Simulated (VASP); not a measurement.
# TlSn (P4/mmm) in VASP: single point with r2SCAN

Aim: the single point of TlSn with r2SCAN.

All numbers are computed with VASP 6.6.1; they aren't measurements. Logs are shortened: lines on timing, memory, paths and dates and some standing lists are left out, and cuts for length are marked.

**1. The cell of the first run**

It takes space group P4/mmm (No. 123, tetragonal). Conventional cell: a = 3.615 Å, b = 3.615 Å, c = 4.375 Å, α = 90.00°, β = 90.00°, γ = 90.00°. Tl (site symmetry 4/mmm) has 8 Sn at 3.36 Å and 6 Tl at 3.61 to 4.38 Å within 4.4 Å. Sn (site symmetry 4/mmm) has 8 Tl at 3.36 Å and 6 Sn at 3.61 to 4.38 Å within 4.4 Å.

**2. Single point, r2SCAN**

File POSCAR:

```
TlSn
1.0
    3.6147298654      0.0000000000      0.0000000000
    0.0000000000      3.6147298654      0.0000000000
    0.0000000000      0.0000000000      4.3750000000
Tl Sn
1 1
Direct
    0.0000000000      0.0000000000      0.0000000000
    0.5000000000      0.5000000000      0.5000000000
```

File INCAR.step1:

```
ALGO = Normal ; EDIFF = 1E-4
ENCUT = 520 ; GGA = PE
ISMEAR = 0 ; LASPH = T
LCHARG = F ; LREAL = F
LWAVE = T ; NBANDS = 20
NELM = 100 ; PREC = Accurate
SIGMA = 0.1
```

File INCAR.step2:

```
ALGO = Normal ; EDIFF = 1E-6
ENCUT = 520 ; ISIF = 2
ISMEAR = 0 ; ISTART = 1
LASPH = T ; LCHARG = T
LELF = T ; LMIXTAU = T
LREAL = F ; LVHAR = T
LWAVE = F ; METAGGA = R2SCAN
NBANDS = 20 ; NELM = 100
PREC = Accurate ; SIGMA = 0.1
```

File KPOINTS:

```
k-points
0
Gamma
  12 12 10
```

Potentials or basis: VASP PAW PBE potentials, release 64 (Tl_d, Sn_d).

Run with:

```
$ cat potpaw_PBE.64/Tl_d/POTCAR potpaw_PBE.64/Sn_d/POTCAR > POTCAR
$ cp INCAR.step1 INCAR
$ mpirun -np 1 vasp_std > vasp.out
$ cp INCAR.step2 INCAR
$ mpirun -np 1 vasp_std > vasp.out
```

OUTCAR:

```text
EDIFF = 1E-6
   ENCUT = 520
   ISIF = 2
   ISMEAR = 0
   ISTART = 1
   LASPH = T
   LREAL = F
   METAGGA = R2SCAN
   NELM = 100
   PREC = Accurate

 ion  position               nearest neighbor table
   1  0.000  0.000  0.000-   2 3.36   2 3.36   2 3.36   2 3.36   2 3.36   2 3.36   2 3.36   2 3.36

   2  0.500  0.500  0.500-   1 3.36   1 3.36   1 3.36   1 3.36   1 3.36   1 3.36   1 3.36   1 3.36

  LATTYP: Found a simple tetragonal cell.
 ALAT       =     3.6147298654
 C/A-ratio  =     1.2103255742

  Lattice vectors:

 A1 = (   3.6147298654,   0.0000000000,   0.0000000000)
 A2 = (   0.0000000000,   3.6147298654,   0.0000000000)
 A3 = (   0.0000000000,   0.0000000000,   4.3750000000)

Analysis of symmetry for initial positions (statically):
=====================================================================
 Subroutine PRICEL returns:
 Original cell was already a primitive cell.

 Routine SETGRP: Setting up the symmetry group for a
 simple tetragonal supercell.

 Subroutine GETGRP returns: Found 16 space group operations
 (whereof 16 operations were pure point group operations)
 out of a pool of 16 trial point group operations.

The static configuration has the point symmetry D_4h.

Analysis of symmetry for dynamics (positions and initial velocities):
=====================================================================
 Subroutine PRICEL returns:
 Original cell was already a primitive cell.

 Routine SETGRP: Setting up the symmetry group for a
 simple tetragonal supercell.

 Subroutine GETGRP returns: Found 16 space group operations
 (whereof 16 operations were pure point group operations)
 out of a pool of 16 trial point group operations.

The dynamic configuration has the point symmetry D_4h.

 Subroutine INISYM returns: Found 16 space group operations
 (whereof 16 operations are pure point group operations),
 and found     1 'primitive' translations

----------------------------------------------------------------------------------------

                                     Primitive cell

  volume of cell :      57.1649

  direct lattice vectors                    reciprocal lattice vectors
     3.614729865  0.000000000  0.000000000     0.276645846  0.000000000  0.000000000
     0.000000000  3.614729865  0.000000000     0.000000000  0.276645846  0.000000000
     0.000000000  0.000000000  4.375000000     0.000000000  0.000000000  0.228571429

  length of vectors
     3.614729865  3.614729865  4.375000000     0.276645846  0.276645846  0.228571429

  position of ions in fractional coordinates (direct lattice)
     0.000000000  0.000000000  0.000000000
     0.500000000  0.500000000  0.500000000

  ion indices of the primitive-cell ions
   primitive index   ion index
                 1           1
                 2           2

----------------------------------------------------------------------------------------

 KPOINTS: k-points

Automatic generation of k-mesh.
 Grid dimensions read from file:
 generate k-points for:   12   12   10

 Generating k-lattice:

  Cartesian coordinates                     Fractional coordinates (reciprocal lattice)
     0.023053820  0.000000000  0.000000000     0.083333333  0.000000000  0.000000000
     0.000000000  0.023053820  0.000000000     0.000000000  0.083333333  0.000000000
     0.000000000  0.000000000  0.022857143     0.000000000  0.000000000  0.100000000

  Length of vectors
     0.023053820  0.023053820  0.022857143

  Shift w.r.t. Gamma in fractional coordinates (k-lattice)
     0.000000000  0.000000000  0.000000000

 Subroutine IBZKPT returns following result:
 ===========================================

 Found    168 irreducible k-points:

 Following reciprocal coordinates:
            Coordinates               Weight
  0.000000  0.000000  0.000000      1.000000
  0.083333  0.000000  0.000000      4.000000
  0.166667  0.000000  0.000000      4.000000
  0.250000  0.000000  0.000000      4.000000
  0.333333  0.000000  0.000000      4.000000
  0.416667  0.000000  0.000000      4.000000
[... 16 lines left out ...]
  0.333333  0.333333  0.000000      4.000000
  0.416667  0.333333  0.000000      8.000000
 [... further k-points ...]
   k-points           NKPTS =    168   k-points in BZ     NKDIM =    168   number of bands    NBANDS=     20
   number of dos      NEDOS =    301   number of ions     NIONS =      2
   total plane-waves  NPLWV =  28224
   dimension x,y,z NGX =    28 NGY =   28 NGZ =   36
   dimension x,y,z NGXF=    56 NGYF=   56 NGZF=   72
   ions per type =               1   1
   NGX,Y,Z   is equivalent  to a cutoff of  12.88, 12.88, 13.68 a.u.
   NGXF,Y,Z  is equivalent  to a cutoff of  25.76, 25.76, 27.36 a.u.
 SYSTEM =  unknown system
   PREC   = accura    normal or accurate (medium, high low for compatibility)
   ISTART =      1    job   : 0-new  1-cont  2-samecut
   ICHARG =      0    charge: 1-file 2-atom 10-const
   ISPIN  =      1    spin polarized calculation?
   LNONCOLLINEAR =      F non collinear calculations
   LSORBIT =      F    spin-orbit coupling
   LASPH  =      T    aspherical Exc in radial PAW
   ENCUT  =  520.0 eV  38.22 Ry    6.18 a.u.   6.72  6.72  8.13*2*pi/ulx,y,z
   NELM   =    100;   NELMIN=  2; NELMDL=  0     # of ELM steps
   EDIFF  = 0.1E-05   stopping-criterion for ELM
   LREAL  =      F    real-space projection
   EDIFFG = 0.1E-04   stopping-criterion for IOM
   NSW    =      0    number of steps for IOM
   IBRION =     -1    ionic relax: 0-MD 1-quasi-New 2-CG
   NFREE  =      0    steps in history (QN), initial steepest desc. (CG)
   ISIF   =      2    stress and relaxation
   ISYM   =      2    0-nonsym 1-usesym 2-fastsym
   POTIM  = 0.5000    time-step for ionic-motion
   TEBEG  =    0.0;   TEEND  =   0.0 temperature during run
   PSTRESS=    0.0 pullay stress
   NELECT =      27.0000    total number of electrons
   NUPDOWN=      -1.0000    fix difference up-down
   EMIN   =  10.00;   EMAX   =-10.00  energy-range for DOS
   EFERMI =   0.00;   METHOD = LEGACY
   ISMEAR =     0;   SIGMA  =   0.10  broadening in eV -4-tet -1-fermi 0-gaus
   EFERMI_NEDOS =   21; number of points for ismear=-14 and -15
   IALGO  =     38    algorithm
   IMIX   =      4    mixing-type and parameters
     AMIX     =   0.40;   BMIX     =  1.00
     AMIX_MAG =   1.60;   BMIX_MAG =  1.00
  volume/ion in A,a.u.               =      28.58       192.88
  Fermi-wavevector in a.u.,A,eV,Ry     =   1.274929  2.409267 22.115525  1.625445
  Thomas-Fermi vector in A             =   2.407670
   LORBIT       =      0    0 simple, 1 ext, 2 COOP (PROOUT), +10 PAW based schemes
   METAGGA = R2SCAN    functional components
   LHFCALC =     F    Hartree Fock is set to
   AEXX    =    0.0000 exact exchange contribution
   IVDW    =     0    specifies the selected vdW correction
   LEPSILON=     F    determine dielectric tensor
   LRPA    =     F    only Hartree local field effects (RPA)
 non-spin polarized calculation
 Gauss-broadening in eV      SIGMA  =   0.10
  energy-cutoff  :      520.00
  volume of cell :       57.16
 maximum number of plane-waves:      1568
 NGX is ok and might be reduce to    28
   NGX = 13   NGY = 13   NGZ = 17

 number of electron      26.9999984 magnetization

 Free energy of the ion-electron system (eV)
  ---------------------------------------------------
  ext. energy  EPLUGINS =         0.00000000
  ---------------------------------------------------
  free energy    TOTEN  =       -77.59208822 eV

  energy without entropy =      -77.58438161  energy(sigma->0) =      -77.58823492

 E-fermi :   7.0164     XC(G=0): -10.9201

 val. band max:        6.9952345718   @ k =   0.3333   0.3333   0.3000
 cond. band min:       7.0178671943   @ k =   0.3333   0.0833   0.3000
 fundamental gap:      0.0226326225
 Fermi energy:         7.0164137659

 k-point     1 :       0.0000    0.0000    0.0000
  band No.  band energies     occupation
      1     -15.2762      2.00000
      2     -15.2401      2.00000
      3     -15.2083      2.00000
      4     -15.2083      2.00000
      5     -15.1949      2.00000
      6      -5.1739      2.00000
[... 12 lines left out ...]
     19      16.5940      0.00000
     20      16.5940      0.00000

 k-point     2 :       0.0833    0.0000    0.0000
  band No.  band energies     occupation
      1     -15.2723      2.00000
      2     -15.2383      2.00000
      3     -15.2101      2.00000
      4     -15.2080      2.00000
      5     -15.1965      2.00000
      6      -5.1593      2.00000
[... 12 lines left out ...]
     19      15.8737      0.00000
     20      16.5498      0.00000

 k-point     3 :       0.1667    0.0000    0.0000
  band No.  band energies     occupation
      1     -15.2634      2.00000
      2     -15.2317      2.00000
      3     -15.2149      2.00000
      4     -15.2073      2.00000
      5     -15.2007      2.00000
      6      -5.1274      2.00000
[... 12 lines left out ...]
     19      15.7481      0.00000
     20      16.3014      0.00000

 k-point     4 :       0.2500    0.0000    0.0000
  band No.  band energies     occupation
      1     -15.2559      2.00000
      2     -15.2216      2.00000
      3     -15.2178      2.00000
      4     -15.2065      2.00000
      5     -15.2064      2.00000
      6      -5.1001      2.00000
[... 12 lines left out ...]
     19      15.6425      0.00000
     20      17.8876      0.00000

 k-point     5 :       0.3333    0.0000    0.0000
  band No.  band energies     occupation
      1     -15.2519      2.00000
      2     -15.2282      2.00000
      3     -15.2123      2.00000
      4     -15.2055      2.00000
      5     -15.2005      2.00000
      6      -5.0838      2.00000
[... 12 lines left out ...]
     19      14.6619      0.00000
     20      17.4167      0.00000

 k-point     6 :       0.4167    0.0000    0.0000
  band No.  band energies     occupation
      1     -15.2499      2.00000
      2     -15.2330      2.00000
      3     -15.2165      2.00000
      4     -15.2048      2.00000
      5     -15.1869      2.00000
      6      -5.0750      2.00000
[... 12 lines left out ...]
     19      14.2474      0.00000
     20      16.5749      0.00000

 k-point     7 :       0.5000    0.0000    0.0000
  band No.  band energies     occupation
      1     -15.2493      2.00000
      2     -15.2347      2.00000
      3     -15.2180      2.00000
      4     -15.2046      2.00000
      5     -15.1817      2.00000
      6      -5.0721      2.00000
[... 12 lines left out ...]
     19      14.4686      0.00000
     20      16.2017      0.00000
[... 277 lines left out ...]
 k-point    20 :       0.3333    0.2500    0.0000
  band No.  band energies     occupation
      1     -15.2274      2.00000
      2     -15.2273      2.00000
      3     -15.2198      2.00000
      4     -15.2156      2.00000
      5     -15.1943      2.00000
      6      -5.0162      2.00000
[... 12 lines left out ...]
     19      15.9417      0.00000
     20      16.3173      0.00000

 k-point    21 :       0.4167    0.2500    0.0000
  band No.  band energies     occupation
      1     -15.2324      2.00000
      2     -15.2323      2.00000
      3     -15.2194      2.00000
      4     -15.2150      2.00000
      5     -15.1793      2.00000
      6      -5.0499      2.00000
[... 12 lines left out ...]
     19      16.3690      0.00000
     20      16.7400      0.00000

 k-point    22 :       0.5000    0.2500    0.0000
  band No.  band energies     occupation
      1     -15.2343      2.00000
      2     -15.2342      2.00000
      3     -15.2192      2.00000
      4     -15.2148      2.00000
      5     -15.1738      2.00000
      6      -5.0618      2.00000
[... 12 lines left out ...]
     19      16.9182      0.00000
     20      17.1969      0.00000

 k-point    23 :       0.3333    0.3333    0.0000
  band No.  band energies     occupation
      1     -15.2347      2.00000
      2     -15.2274      2.00000
      3     -15.2265      2.00000
      4     -15.2061      2.00000
      5     -15.1825      2.00000
      6      -5.0720      2.00000
[... 12 lines left out ...]
     19      15.3273      0.00000
     20      15.7990      0.00000

 k-point    24 :       0.4167    0.3333    0.0000
  band No.  band energies     occupation
      1     -15.2402      2.00000
      2     -15.2321      2.00000
      3     -15.2266      2.00000
      4     -15.2034      2.00000
      5     -15.1696      2.00000
      6      -5.1106      2.00000
[... 12 lines left out ...]
     19      15.4136      0.00000
     20      15.8711      0.00000

 [... further k-points ...]
[... 5 lines left out ...]
  --------------------------------------------------------------------------------------
  -------------------------------------------------------------------------------------
  Total       -0.0522923     -0.0522923      0.2577098      0.0000000      0.0000000      0.0000000
  in kB       -1.4656097     -1.4656097      7.2229040      0.0000000      0.0000000      0.0000000
  external PRESSURE =       1.4305615 kB  Pullay stress =       0.0000000 kB

 VOLUME and BASIS-vectors are now :
 -----------------------------------------------------------------------------
  energy-cutoff  :      520.00
  volume of cell :       57.16
      direct lattice vectors                 reciprocal lattice vectors
     3.614729865  0.000000000  0.000000000     0.276645846  0.000000000  0.000000000
     0.000000000  3.614729865  0.000000000     0.000000000  0.276645846  0.000000000
     0.000000000  0.000000000  4.375000000     0.000000000  0.000000000  0.228571429

 POSITION                                       TOTAL-FORCE (eV/Angst)
 -----------------------------------------------------------------------------------
      0.00000      0.00000      0.00000         0.000000      0.000000      0.000000
      1.80736      1.80736      2.18750         0.000000      0.000000      0.000000
 -----------------------------------------------------------------------------------
    total drift:                                0.000000      0.000000      0.000000

  FREE ENERGIE OF THE ION-ELECTRON SYSTEM (eV)
  ---------------------------------------------------
  free  energy   TOTEN  =       -77.5920882191 eV

  energy  without entropy=      -77.5843816138  energy(sigma->0) =      -77.58823492
```

It took 3.2 min on 1 thread of Intel Xeon 6975P-C (Granite Rapids), shared host; peak memory 0.32 GiB.

What came out:

| Item | Value |
| --- | --- |
| Free energy | -77.5921 eV |
| Pressure | 0.1 GPa |
| Band gap on the k mesh | zero (an odd number of electrons rules out a gap without spin polarisation) |

Levels at points of the mesh, in eV from the Fermi level:
```csv
k point,band 11,band 12,band 13,band 14,band 15,band 16,band 17,band 18
"(0.00, 0.00, 0.00)",-10.93,-2.98,-1.77,1.64,1.64,5.60,6.30,9.12
"(0.50, 0.00, 0.00)",-7.96,-7.38,1.23,1.48,2.09,2.53,4.39,6.08
"(0.50, 0.50, 0.00)",-5.44,-4.83,-3.34,-3.34,2.37,4.65,4.65,4.66
"(0.00, 0.00, 0.50)",-8.99,-8.40,3.56,3.56,3.72,4.85,5.13,5.13
"(0.50, 0.00, 0.50)",-6.49,-5.93,-4.02,-3.69,4.57,7.15,7.46,7.75
"(0.50, 0.50, 0.50)",-5.22,-4.20,-1.17,-1.17,-0.11,-0.11,0.13,0.66
```

Caveat: the PAW data sets were made with another functional, which shifts forces and pressure a little; spin-orbit coupling is left out, which moves the levels of the heavy elements.
